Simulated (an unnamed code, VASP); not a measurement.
# ZnS: VASP beside the unnamed code, part 2 of 2

Aim: how closely do two programs agree when they are given the same cell, functional and k mesh? The cell is taken from a series of runs on this material, whose earlier steps may have relaxed, scaled, displaced or heated it; both programs get it as it stands.

VASP 6.6.1 and the unnamed code.

So far. Step 2 (VASP: single point, PBE, pair 1): The run ends at a pressure of 4.03 GPa.

**6. VASP: single point, LDA (continued)**

Level of this step: LDA; plane waves and PAW (Zn, S) (VASP).

Numbers of over 12 decimals in the logs are rounded to 6 here.

From OUTCAR (step 6):

```text
  Total       -1.1439295     -1.1439295     -1.1439295      0.0000000     -0.0000000      0.0000000
  in kB      -46.4540737    -46.4540737    -46.4540737      0.0000000     -0.0000000      0.0000000
  external PRESSURE =     -46.4540737 kB  Pullay stress =       0.0000000 kB

 POSITION                                       TOTAL-FORCE (eV/Angst)
 -----------------------------------------------------------------------------------
      4.05300      4.05300      4.05300         0.000000      0.000000      0.000000
      0.00000      0.00000      0.00000        -0.000000     -0.000000     -0.000000
 -----------------------------------------------------------------------------------
    total drift:                                0.000000      0.000000      0.000000

  FREE ENERGIE OF THE ION-ELECTRON SYSTEM (eV)
  ---------------------------------------------------
  free  energy   TOTEN  =        -8.1722337999 eV

  energy  without entropy=       -8.1722337999  energy(sigma->0) =       -8.17223380

[... 1 part as in an earlier step ...]

[... 2 further parts left out ...]
[key lines of the parts left out:]
E-fermi :   2.8736
```

The run ends at a pressure of -4.65 GPa.

**7. Comparison**

What differs besides the data sets and the points named for the pairs above, as far as they apply: VASP's log shows a relativistic correction to its local exchange, the unnamed code's none. Total energies have different zeros and are not compared.

Both answers:

| quantity | unnamed code | VASP | difference |
| --- | --- | --- | --- |
| gap on the k mesh (eV) | 1.857 | 1.888 | -0.031 |

A gap on the mesh is an upper bound, since the band edges may lie between its points.

**8. VASP: single point, PBE, pair 3**

A single point takes one fixed geometry, so differences don't come from the geometry; what else differs is listed under the comparison. The cell compared in this pair holds 40.64 Å³, against 39.45 Å³ for the pair before.

File INCAR:

```
SYSTEM = ZnS
PREC = Accurate
ENCUT = 400
EDIFF = 1E-06
NELM = 120
ISMEAR = 0
SIGMA = 0.01
LREAL = .FALSE.
ALGO = Normal
GGA = PE
NBANDS = 15
LORBIT = 11
LWAVE = .FALSE.
LCHARG = .FALSE.
ISIF = 2
LASPH = .TRUE.
GGA_COMPAT = .FALSE.
EFERMI = MIDGAP
```

File POSCAR:

```
ZnS
1.0
    0.0000000000      2.7287542152      2.7287542152
    2.7287542152      0.0000000000      2.7287542152
    2.7287542152      2.7287542152      0.0000000000
Zn S
1 1
Direct
    0.7500000000      0.7500000000      0.7500000000
    1.0000000000      1.0000000000      1.0000000000
```

File KPOINTS:

```
Automatic mesh
0
Gamma
7 7 7
0 0 0
```

The projector-augmented-wave data sets are Zn and S (PBE family, release 64).

Started as:

```sh
$ mpirun -np 1 vasp_std
```

Log:

```text
[... set-up lines as in an earlier step ...]
 entering main loop
       N       E                     dE             d eps       ncg     rms          rms(c)
DAV:   1     0.728663268042E+02    0.72866E+02   -0.73571E+03   607   0.119E+03
DAV:   2    -0.264137637845E+01   -0.75508E+02   -0.71551E+02   656   0.231E+02
DAV:   3    -0.723220041994E+01   -0.45908E+01   -0.45686E+01   712   0.574E+01
DAV:   4    -0.727713088897E+01   -0.44930E-01   -0.44917E-01   726   0.606E+00
[...]
DAV:  11    -0.684997141000E+01    0.11377E-05   -0.32857E-05   754   0.946E-02    0.598E-03
DAV:  12    -0.684997244937E+01   -0.10394E-05   -0.34975E-06   670   0.232E-02    0.396E-03
DAV:  13    -0.684997248873E+01   -0.39363E-07   -0.63682E-07   489   0.988E-03
   1 F= -.68499725E+01 E0= -.68499725E+01  d E =0.000000E+00
```

OUTCAR, selected parts (step 8):

```text
  Total       -0.1547917     -0.1547917     -0.1547917      0.0000000      0.0000000     -0.0000000
  in kB       -6.1028810     -6.1028810     -6.1028810      0.0000000      0.0000000     -0.0000000
  external PRESSURE =      -6.1028810 kB  Pullay stress =       0.0000000 kB

 POSITION                                       TOTAL-FORCE (eV/Angst)
 -----------------------------------------------------------------------------------
      4.09313      4.09313      4.09313         0.000000      0.000000      0.000000
      0.00000      0.00000      0.00000        -0.000000     -0.000000     -0.000000
 -----------------------------------------------------------------------------------
    total drift:                                0.000000      0.000000      0.000000

  FREE ENERGIE OF THE ION-ELECTRON SYSTEM (eV)
  ---------------------------------------------------
  free  energy   TOTEN  =        -6.8499724887 eV

  energy  without entropy=       -6.8499724887  energy(sigma->0) =       -6.84997249

[... 1 part as in an earlier step ...]

[... 2 further parts left out ...]
[key lines of the parts left out:]
E-fermi :   2.8294
```

The run ends at a pressure of -0.61 GPa.

**9. The unnamed code: single point, PBE, pair 3**

The same cell, functional and mesh now go to the unnamed code, which takes its cutoff from its data sets.

The cell is taken from a series of runs on this material, whose earlier steps may have relaxed, scaled, displaced or heated it; both programs get it as it stands.

File input.yaml:

```yaml
crystal:
  lattice:
    - [0.0, 2.7287542152, 2.7287542152]
    - [2.7287542152, 0.0, 2.7287542152]
    - [2.7287542152, 2.7287542152, 0.0]
  atoms:
    - { symbol: Zn, position: [0.75, 0.75, 0.75] }
    - { symbol: S, position: [0.0, 0.0, 0.0] }
kpoints:
  mp_grid: { grid: [7, 7, 7] }
scf:
  occupations: { method: fixed }
hamiltonian:
  xc: pbe
  pseudopotentials: { kind: paw }
output:
  optics:
    e_range: [0, 20]
    de: 0.05
    sigma: 0.1
    nscf_kmesh: { grid: [8, 8, 8] }
    bands: { spectra_wanted_up_to: 20 }
```

Started as:

```sh
$ dft run input.yaml --threads 4 --pin off --max-ram 8192MiB --backend cpu --events-out ev --progress --plain --runs-dir out
```

Log:

```text
[...]
Crystal: 2 atoms, lattice volume = 40.637 Å³
Basis set: ecut = 420 eV, 821 PW (Γ)
Bands: 13, of which v1, the nominal top of the filled ones, is band 9 counted from 1 (8 counted from 0)
Symmetry: 24 space group operations
[...]
k-points: 20 of 343 (time reversal used)
[...]
Fermi energy:    5.409307 eV
[...]
--- Band table (eV; the first three rows and the last of 20) ---
  k-point 0: bands = [... 5 lower, -0.3494, 5.4093, 5.4093, 5.4093, 7.3912, 11.7983, 11.7983, 11.7983]
  k-point 1: bands = [... 5 lower, -0.3510, 4.0787, 5.2314, 5.2314, 8.3532, 11.6986, 12.1017, 12.1017]
  k-point 2: bands = [... 5 lower, -0.3445, 2.1906, 4.8754, 4.8754, 8.8029, 12.4350, 12.4350, 12.6095]
  k-point 19: bands = [... 5 lower, -0.0094, 0.9550, 2.5040, 3.3551, 10.4871, 11.5234, 13.3063, 14.2799]
[key lines of the parts left out:]
SCF converged after 8 iterations
Free energy (F): -4222.733080 eV
```

Wall time 4.1 s (4 threads of Arm Neoverse V2, shared host); peak memory 0.52 GiB.

**10. Comparison**

Compared:

| quantity | unnamed code | VASP | difference |
| --- | --- | --- | --- |
| gap on the k mesh (eV) | 1.982 | 1.984 | -0.002 |

A gap on the mesh is an upper bound, since the band edges may lie between its points.

**11. Summary of results**

```
difference in gap on the k mesh (single point, PBE, pair 1) : -0.0052 eV
difference in gap on the k mesh (single point, LDA)         : -0.031 eV
difference in gap on the k mesh (single point, PBE, pair 3) : -0.0020 eV
```

The difference in gap on the k mesh is -0.031 eV (single point, LDA), within the 0.08 eV picked in this series as the mark of a large difference. 1 further pair of this series is not shown here. Such differences can come from data sets, numerical settings and the points named under the comparisons, not from the functional's error against experiment.

[Lines on the potential files, build, host, timing and source positions are cut from VASP's logs without a mark.]

[Logs are printed without paths, hosts, clocks, repeated set-up lines and the standing remarks that a program may print on its own settings, such as how far it seeks lower states.]

[Hosts, paths, dates, database ids (printed as entryN), source tags and the programs' standing remarks are cut or masked in the printed files.]

[VASP runs that did not converge can be left out without a line of their own.]
